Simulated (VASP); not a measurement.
# GaP (F-43m) in VASP: further runs

One crystal, GaP, is run at these levels: PBE; tasks: G0W0 quasiparticle levels.

All numbers are computed with VASP 6.6.1; they aren't measurements. Logs are shortened: lines on timing, memory, paths and dates and some standing lists are left out, and cuts for length are marked.

## 1. The structure

Symmetry: F-43m, No. 216, cubic system. Conventional cell: a = 5.451 Å, b = 5.451 Å, c = 5.451 Å, α = 90.00°, β = 90.00°, γ = 90.00°. Around Ga (site symmetry -43m) lie 4 P at 2.36 Å. Around P (site symmetry -43m) lie 4 Ga at 2.36 Å.

## 2. G0W0 quasiparticle levels, PBE

POSCAR

```
GaP
1.0
    0.0000000000      2.7252500000      2.7252500000
    2.7252500000      0.0000000000      2.7252500000
    2.7252500000      2.7252500000      0.0000000000
Ga P
1 1
Direct
    0.0000000000      0.0000000000      0.0000000000
    0.7500000000      0.7500000000      0.7500000000
```

INCAR.step1

```
SYSTEM = GaP
ALGO = Normal
EDIFF = 1E-8
ENCUT = 450
GGA = PE
ISMEAR = 0
LASPH = .TRUE.
LCHARG = .FALSE.
LREAL = .FALSE.
LWAVE = .TRUE.
NELM = 80
PREC = Accurate
SIGMA = 0.01
```

INCAR.step2

```
SYSTEM = GaP
ALGO = Exact
EDIFF = 1E-8
ENCUT = 450
GGA = PE
ISMEAR = 0
ISTART = 1
LASPH = .TRUE.
LCHARG = .FALSE.
LOPTICS = .TRUE.
LREAL = .FALSE.
LWAVE = .TRUE.
NBANDS = 33
NELM = 1
PREC = Accurate
SIGMA = 0.01
```

INCAR.step3

```
SYSTEM = GaP
ALGO = EVGW0
EDIFF = 1E-8
ENCUT = 450
ENCUTGW = 100
GGA = PE
ISMEAR = 0
ISTART = 1
LASPH = .TRUE.
LCHARG = .FALSE.
LREAL = .FALSE.
LWAVE = .FALSE.
NBANDS = 33
NBANDSGW = 17
NELMGW = 1
NOMEGA = 48
PREC = Accurate
PRECFOCK = Fast
SIGMA = 0.01
```

KPOINTS

```
k-points
0
G
  3 3 3
  0 0 0
```

Potentials or basis: VASP PAW PBE potentials, release 64 (Ga_d_GW, P_GW).

On the command line:

```sh
> cat potpaw_PBE.64/Ga_d_GW/POTCAR potpaw_PBE.64/P_GW/POTCAR > POTCAR
> cp INCAR.step1 INCAR
> mpirun -np 1 vasp_std > vasp.out
> cp INCAR.step2 INCAR
> mpirun -np 1 vasp_std > vasp.out
> cp INCAR.step3 INCAR
> mpirun -np 1 vasp_std > vasp.out
```

OUTCAR:

```text
SYSTEM = GaP
   EDIFF = 1E-8
   ENCUT = 450
   ENCUTGW = 100
   GGA = PE
   ISMEAR = 0
   ISTART = 1
   LASPH = .TRUE.
   LREAL = .FALSE.
   NELMGW = 1
   PREC = Accurate
   PRECFOCK = Fast

 Found      4 irreducible k-points:

 Following reciprocal coordinates:
            Coordinates               Weight
  0.000000  0.000000  0.000000      1.000000
  0.333333  0.000000  0.000000      8.000000
  0.333333  0.333333  0.000000      6.000000
 -0.333333  0.333333  0.000000     12.000000
   k-points           NKPTS =      4   k-points in BZ     NKDIM =     27   number of bands    NBANDS=     33
   number of dos      NEDOS =    301   number of ions     NIONS =      2
   total plane-waves  NPLWV =  21952
   dimension x,y,z NGX =    28 NGY =   28 NGZ =   28
   dimension x,y,z NGXF=    56 NGYF=   56 NGZF=   56
   ions per type =               1   1
   NGX,Y,Z   is equivalent  to a cutoff of  12.08, 12.08, 12.08 a.u.
   NGXF,Y,Z  is equivalent  to a cutoff of  24.16, 24.16, 24.16 a.u.
 SYSTEM =  GaP
   PREC   = accura    normal or accurate (medium, high low for compatibility)
   ISTART =      1    job   : 0-new  1-cont  2-samecut
   ICHARG =      0    charge: 1-file 2-atom 10-const
   ISPIN  =      1    spin polarized calculation?
   LNONCOLLINEAR =      F non collinear calculations
   LSORBIT =      F    spin-orbit coupling
   LASPH  =      T    aspherical Exc in radial PAW
   ENCUT  =  450.0 eV  33.07 Ry    5.75 a.u.   6.67  6.67  6.67*2*pi/ulx,y,z
   NELM   =     60;   NELMIN=  2; NELMDL=  0     # of ELM steps
   EDIFF  = 0.1E-07   stopping-criterion for ELM
   LREAL  =      F    real-space projection
   EDIFFG = 0.1E-06   stopping-criterion for IOM
   NSW    =      0    number of steps for IOM
   IBRION =     -1    ionic relax: 0-MD 1-quasi-New 2-CG
   NFREE  =      0    steps in history (QN), initial steepest desc. (CG)
   ISIF   =      0    stress and relaxation
   ISYM   =      3    0-nonsym 1-usesym 2-fastsym
   POTIM  = 0.5000    time-step for ionic-motion
   TEBEG  =    0.0;   TEEND  =   0.0 temperature during run
   PSTRESS=    0.0 pullay stress
   NELECT =      18.0000    total number of electrons
   NUPDOWN=      -1.0000    fix difference up-down
   EMIN   =  10.00;   EMAX   =-10.00  energy-range for DOS
   EFERMI =   0.00;   METHOD = LEGACY
   ISMEAR =     0;   SIGMA  =   0.01  broadening in eV -4-tet -1-fermi 0-gaus
   EFERMI_NEDOS =   21; number of points for ismear=-14 and -15
   IALGO  =     38    algorithm
   IMIX   =      4    mixing-type and parameters
     AMIX     =   0.40;   BMIX     =  1.00
     AMIX_MAG =   1.60;   BMIX_MAG =  1.00
  volume/ion in A,a.u.               =      20.24       136.59
  Fermi-wavevector in a.u.,A,eV,Ry     =   1.249538  2.361284 21.243377  1.561344
  Thomas-Fermi vector in A             =   2.383574
   LORBIT       =      0    0 simple, 1 ext, 2 COOP (PROOUT), +10 PAW based schemes
   GGA     = PE    functional components
   LHFCALC =     T    Hartree Fock is set to
   PRECFOCK=fast      Normal, Fast or Accurate (Low or Medium for compatibility)
   ENCUT4O =  -1.0   cutoff for four orbital integrals eV
   NKREDX  =     1    reduce k-point grid by
   NKREDY  =     1    reduce k-point grid by
   NKREDZ  =     1    reduce k-point grid by
   AEXX    =    1.0000 exact exchange contribution
   HFSCREEN=    0.0000 screening length (either q_TF or 0.3 A-1)
   HFSCREENC=   0.0000 screening length for correlation (either q_TF or 0.3 A-1)
   ENCUTFOCK=  -1.0 apply spherical cutoff to Coloumb kernel
   IVDW    =     0    specifies the selected vdW correction
   LEPSILON=     F    determine dielectric tensor
   LRPA    =     F    only Hartree local field effects (RPA)
   LRPAFORCE           =     F    calculate RPA forces
   ENCUTGW             = 100.0    cutoff for response function in eV
   ENCUTGWSOFT         =  80.0    soft cutoff for Coulomb kernel in GW response function in eV
   ENCUTLF             =  -1.0    cutoff for local field effects
   NELMGW              =     1    number of iterations in solving QP/BSE equation
   NELMHF              =     1    number of iterations in the inner HF iteration
   NKREDLFX            =     1    NKREDLFY  =   1   NKREDLFZ  =   1
 non-spin polarized calculation
 Gauss-broadening in eV      SIGMA  =   0.01
  energy-cutoff  :      450.00
  volume of cell :       40.48
 maximum number of plane-waves:       893
 NGX is ok and might be reduce to    28
  NGX = 16; NGY = 16; NGZ = 16
   NGX = 13   NGY = 13   NGZ = 13
 maximum number of plane-waves:        92
 NGX is ok and might be reduce to    14

 QP shifts <psi_nk| G(iteration)W_0 |psi_nk>: iteration 1
 for sc-GW calculations column KS-energies equals QP-energies in previous step
 and V_xc(KS)=  KS-energies - (<T + V_ion + V_H > + <T+V_H+V_ion>^1  + <V_x>^1)

 k-point   1 :       0.0000    0.0000    0.0000
  band No.  KS-energies  QP-energies   sigma(KS)   V_xc(KS)     V^pw_x(r,r')   Z            occupation Imag(sigma)

      1     -10.1856     -13.0641     -25.9128     -21.6848     -35.0252       0.6808       2.0000       0.3120
      2     -10.1856     -13.0641     -25.9128     -21.6848     -35.0252       0.6808       2.0000       0.3120
      3     -10.1856     -13.0641     -25.9128     -21.6848     -35.0252       0.6808       2.0000       0.3120
      4     -10.0900     -13.0221     -26.0855     -21.8034     -35.1437       0.6847       2.0000       0.2767
      5     -10.0900     -13.0221     -26.0855     -21.8034     -35.1437       0.6847       2.0000       0.2767
      6      -8.0298      -8.1967     -11.5887     -11.3534     -18.6291       0.7089       2.0000       1.2530
[... 9 lines left out ...]
     16      14.1509      14.9737      -9.7461     -10.8284      -4.9889       0.7602       0.0000      -0.2705
     17      16.8528      17.1852      -7.7411      -8.1664      -2.3911       0.7816       0.0000      -0.5321

 k-point   2 :       0.3333    0.0000    0.0000
  band No.  KS-energies  QP-energies   sigma(KS)   V_xc(KS)     V^pw_x(r,r')   Z            occupation Imag(sigma)

      1     -10.2450     -13.0458     -25.5134     -21.4022     -34.6069       0.6813       2.0000       0.3447
      2     -10.1657     -13.0601     -25.9566     -21.7197     -35.0663       0.6831       2.0000       0.3092
      3     -10.1657     -13.0601     -25.9566     -21.7197     -35.0663       0.6831       2.0000       0.3092
      4     -10.0863     -13.0310     -26.0946     -21.8125     -35.1586       0.6877       2.0000       0.2744
      5     -10.0863     -13.0310     -26.0946     -21.8125     -35.1586       0.6877       2.0000       0.2744
      6      -6.7233      -6.9204     -12.2380     -11.9516     -18.9040       0.6883       2.0000       0.9658
[... 9 lines left out ...]
     16      14.1473      14.4691      -7.7442      -8.1523      -2.6893       0.7885       0.0000      -0.3760
     17      19.2487      19.9314      -8.8037      -9.7041      -3.0812       0.7581       0.0000      -0.7438

 k-point   3 :       0.3333    0.3333    0.0000
  band No.  KS-energies  QP-energies   sigma(KS)   V_xc(KS)     V^pw_x(r,r')   Z            occupation Imag(sigma)

      1     -10.2750     -13.0475     -25.4658     -21.3729     -34.5687       0.6774       2.0000       0.3478
      2     -10.1381     -13.0615     -26.0351     -21.7803     -35.1478       0.6871       2.0000       0.3065
      3     -10.1381     -13.0615     -26.0351     -21.7803     -35.1478       0.6871       2.0000       0.3065
      4     -10.1154     -13.0218     -25.9930     -21.7285     -35.0419       0.6815       2.0000       0.2797
      5     -10.0739     -13.0322     -26.1164     -21.8339     -35.1855       0.6908       2.0000       0.2687
      6      -6.2578      -6.4558     -12.3002     -12.0132     -18.7791       0.6900       2.0000       0.8853
[... 9 lines left out ...]
     16      18.8867      19.5452      -8.5315      -9.3929      -2.9341       0.7644       0.0000      -0.6855
     17      19.8687      20.7627      -9.8324     -11.0084      -3.9445       0.7601       0.0000      -0.9478

 k-point   4 :      -0.3333    0.3333    0.0000
  band No.  KS-energies  QP-energies   sigma(KS)   V_xc(KS)     V^pw_x(r,r')   Z            occupation Imag(sigma)

      1     -10.2740     -13.0421     -25.4196     -21.3469     -34.5252       0.6797       2.0000       0.3539
      2     -10.1481     -13.0634     -25.9983     -21.7436     -35.0963       0.6852       2.0000       0.3040
      3     -10.1367     -13.0645     -26.0353     -21.7837     -35.1500       0.6886       2.0000       0.3066
      4     -10.1005     -13.0247     -26.0492     -21.7748     -35.1096       0.6841       2.0000       0.2752
      5     -10.0831     -13.0357     -26.0929     -21.8126     -35.1573       0.6898       2.0000       0.2712
      6      -5.2807      -5.5075     -12.9665     -12.6405     -19.1782       0.6955       2.0000       0.7482
[... 9 lines left out ...]
     16      19.4742      20.0697      -8.4138      -9.1973      -2.7823       0.7599       0.0000      -0.6871
     17      20.2154      21.1071      -9.4666     -10.6356      -3.3956       0.7628       0.0000      -0.9421
```

Run time: 48 s. Hardware: 1 thread of Intel Xeon Platinum 8559C (Emerald Rapids), shared host; peak memory 0.24 GiB.

The run converged, but some of its settings lie outside the range that counts as converged, so its numbers aren't taken as properties of the crystal.

Results:

```
Band gap on the k mesh, mean-field level : 1.70 eV, indirect (least direct gap 1.80 eV)
Quasiparticle gap                        : 2.21 eV
Least direct quasiparticle gap           : 2.76 eV
```

Caveat: the k mesh is coarse (spacing up to 0.67 Å⁻¹), so the values aren't converged; bands, screening cutoff and mesh are small and nothing is extrapolated, so the quasiparticle values aren't converged; an odd mesh through Γ misses points on the zone boundary, where band edges often lie.

## 3. G0W0 quasiparticle levels, PBE

POSCAR is that of step 2.

INCAR.step1 is that of step 2.

Edit INCAR.step2 of step 2 so:

```diff
@@ -12,3 +12,3 @@
 LWAVE = .TRUE.
-NBANDS = 33
+NBANDS = 57
 NELM = 1
```

Edit INCAR.step3 of step 2 so:

```diff
@@ -12,3 +12,3 @@
 LWAVE = .FALSE.
-NBANDS = 33
+NBANDS = 57
 NBANDSGW = 17
```

KPOINTS is that of step 2.

Potentials or basis: VASP PAW PBE potentials, release 64 (Ga_d_GW, P_GW).

On the command line:

```sh
> cat potpaw_PBE.64/Ga_d_GW/POTCAR potpaw_PBE.64/P_GW/POTCAR > POTCAR
> cp INCAR.step1 INCAR
> mpirun -np 1 vasp_std > vasp.out
> cp INCAR.step2 INCAR
> mpirun -np 1 vasp_std > vasp.out
> cp INCAR.step3 INCAR
> mpirun -np 1 vasp_std > vasp.out
```

OUTCAR:

```text
SYSTEM = GaP
   EDIFF = 1E-8
   ENCUT = 450
   ENCUTGW = 100
   GGA = PE
   ISMEAR = 0
   ISTART = 1
   LASPH = .TRUE.
   LREAL = .FALSE.
   NELMGW = 1
   PREC = Accurate
   PRECFOCK = Fast

 Found      4 irreducible k-points:

 Following reciprocal coordinates:
            Coordinates               Weight
  0.000000  0.000000  0.000000      1.000000
  0.333333  0.000000  0.000000      8.000000
  0.333333  0.333333  0.000000      6.000000
 -0.333333  0.333333  0.000000     12.000000
   k-points           NKPTS =      4   k-points in BZ     NKDIM =     27   number of bands    NBANDS=     57
   number of dos      NEDOS =    301   number of ions     NIONS =      2
   total plane-waves  NPLWV =  21952
   dimension x,y,z NGX =    28 NGY =   28 NGZ =   28
   dimension x,y,z NGXF=    56 NGYF=   56 NGZF=   56
   ions per type =               1   1
   NGX,Y,Z   is equivalent  to a cutoff of  12.08, 12.08, 12.08 a.u.
   NGXF,Y,Z  is equivalent  to a cutoff of  24.16, 24.16, 24.16 a.u.
[... 33 lines left out ...]
  Thomas-Fermi vector in A             =   2.383574
   LORBIT       =      0    0 simple, 1 ext, 2 COOP (PROOUT), +10 PAW based schemes
   GGA     = PE    functional components
   LHFCALC =     T    Hartree Fock is set to
   PRECFOCK=fast      Normal, Fast or Accurate (Low or Medium for compatibility)
   ENCUT4O =  -1.0   cutoff for four orbital integrals eV
   NKREDX  =     1    reduce k-point grid by
   NKREDY  =     1    reduce k-point grid by
   NKREDZ  =     1    reduce k-point grid by
   AEXX    =    1.0000 exact exchange contribution
   HFSCREEN=    0.0000 screening length (either q_TF or 0.3 A-1)
   HFSCREENC=   0.0000 screening length for correlation (either q_TF or 0.3 A-1)
   ENCUTFOCK=  -1.0 apply spherical cutoff to Coloumb kernel
   IVDW    =     0    specifies the selected vdW correction
   LEPSILON=     F    determine dielectric tensor
   LRPA    =     F    only Hartree local field effects (RPA)
   LRPAFORCE           =     F    calculate RPA forces
   ENCUTGW             = 100.0    cutoff for response function in eV
   ENCUTGWSOFT         =  80.0    soft cutoff for Coulomb kernel in GW response function in eV
   ENCUTLF             =  -1.0    cutoff for local field effects
   NELMGW              =     1    number of iterations in solving QP/BSE equation
   NELMHF              =     1    number of iterations in the inner HF iteration
   NKREDLFX            =     1    NKREDLFY  =   1   NKREDLFZ  =   1
 non-spin polarized calculation
 Gauss-broadening in eV      SIGMA  =   0.01
  energy-cutoff  :      450.00
  volume of cell :       40.48
 maximum number of plane-waves:       893
 NGX is ok and might be reduce to    28
  NGX = 16; NGY = 16; NGZ = 16
   NGX = 13   NGY = 13   NGZ = 13
 maximum number of plane-waves:        92
 NGX is ok and might be reduce to    14

 QP shifts <psi_nk| G(iteration)W_0 |psi_nk>: iteration 1
 for sc-GW calculations column KS-energies equals QP-energies in previous step
 and V_xc(KS)=  KS-energies - (<T + V_ion + V_H > + <T+V_H+V_ion>^1  + <V_x>^1)

 k-point   1 :       0.0000    0.0000    0.0000
  band No.  KS-energies  QP-energies   sigma(KS)   V_xc(KS)     V^pw_x(r,r')   Z            occupation Imag(sigma)

      1     -10.1856     -12.9427     -25.6809     -21.6848     -35.0252       0.6899       2.0000       0.2670
      2     -10.1856     -12.9427     -25.6809     -21.6848     -35.0252       0.6899       2.0000       0.2670
      3     -10.1856     -12.9427     -25.6809     -21.6848     -35.0252       0.6899       2.0000       0.2670
      4     -10.0900     -12.8805     -25.8358     -21.8034     -35.1437       0.6920       2.0000       0.2325
      5     -10.0900     -12.8805     -25.8358     -21.8034     -35.1437       0.6920       2.0000       0.2325
      6      -8.0298      -8.3842     -11.8529     -11.3534     -18.6291       0.7095       2.0000       1.2280
[... 59 lines left out ...]
      3     -10.1367     -12.9381     -25.7982     -21.7837     -35.1500       0.6978       2.0000       0.2627
      4     -10.1005     -12.8849     -25.8009     -21.7748     -35.1096       0.6916       2.0000       0.2325
      5     -10.0831     -12.8930     -25.8430     -21.8126     -35.1573       0.6972       2.0000       0.2288
      6      -5.2807      -5.6691     -13.1978     -12.6405     -19.1782       0.6970       2.0000       0.7356
[... 9 lines left out ...]
     16      19.4742      19.6988      -8.9001      -9.1973      -2.7823       0.7555       0.0000      -0.6782
     17      20.2154      20.6819     -10.0199     -10.6356      -3.3956       0.7578       0.0000      -0.9263
```

Run time: 51 s. Hardware: 1 thread of Intel Xeon Platinum 8559C (Emerald Rapids), shared host; peak memory 0.24 GiB.

The run converged, but some of its settings lie outside the range that counts as converged, so its numbers aren't taken as properties of the crystal.

What came out:

- Band gap on the k mesh, mean-field level: 1.70 eV, indirect (least direct gap 1.80 eV)
- Quasiparticle gap: 2.20 eV
- Least direct quasiparticle gap: 2.73 eV

Caveat: the k mesh is coarse (spacing up to 0.67 Å⁻¹), so the values aren't converged; bands, screening cutoff and mesh are small and nothing is extrapolated, so the quasiparticle values aren't converged; an odd mesh through Γ misses points on the zone boundary, where band edges often lie.

[end of part 1 of 2]
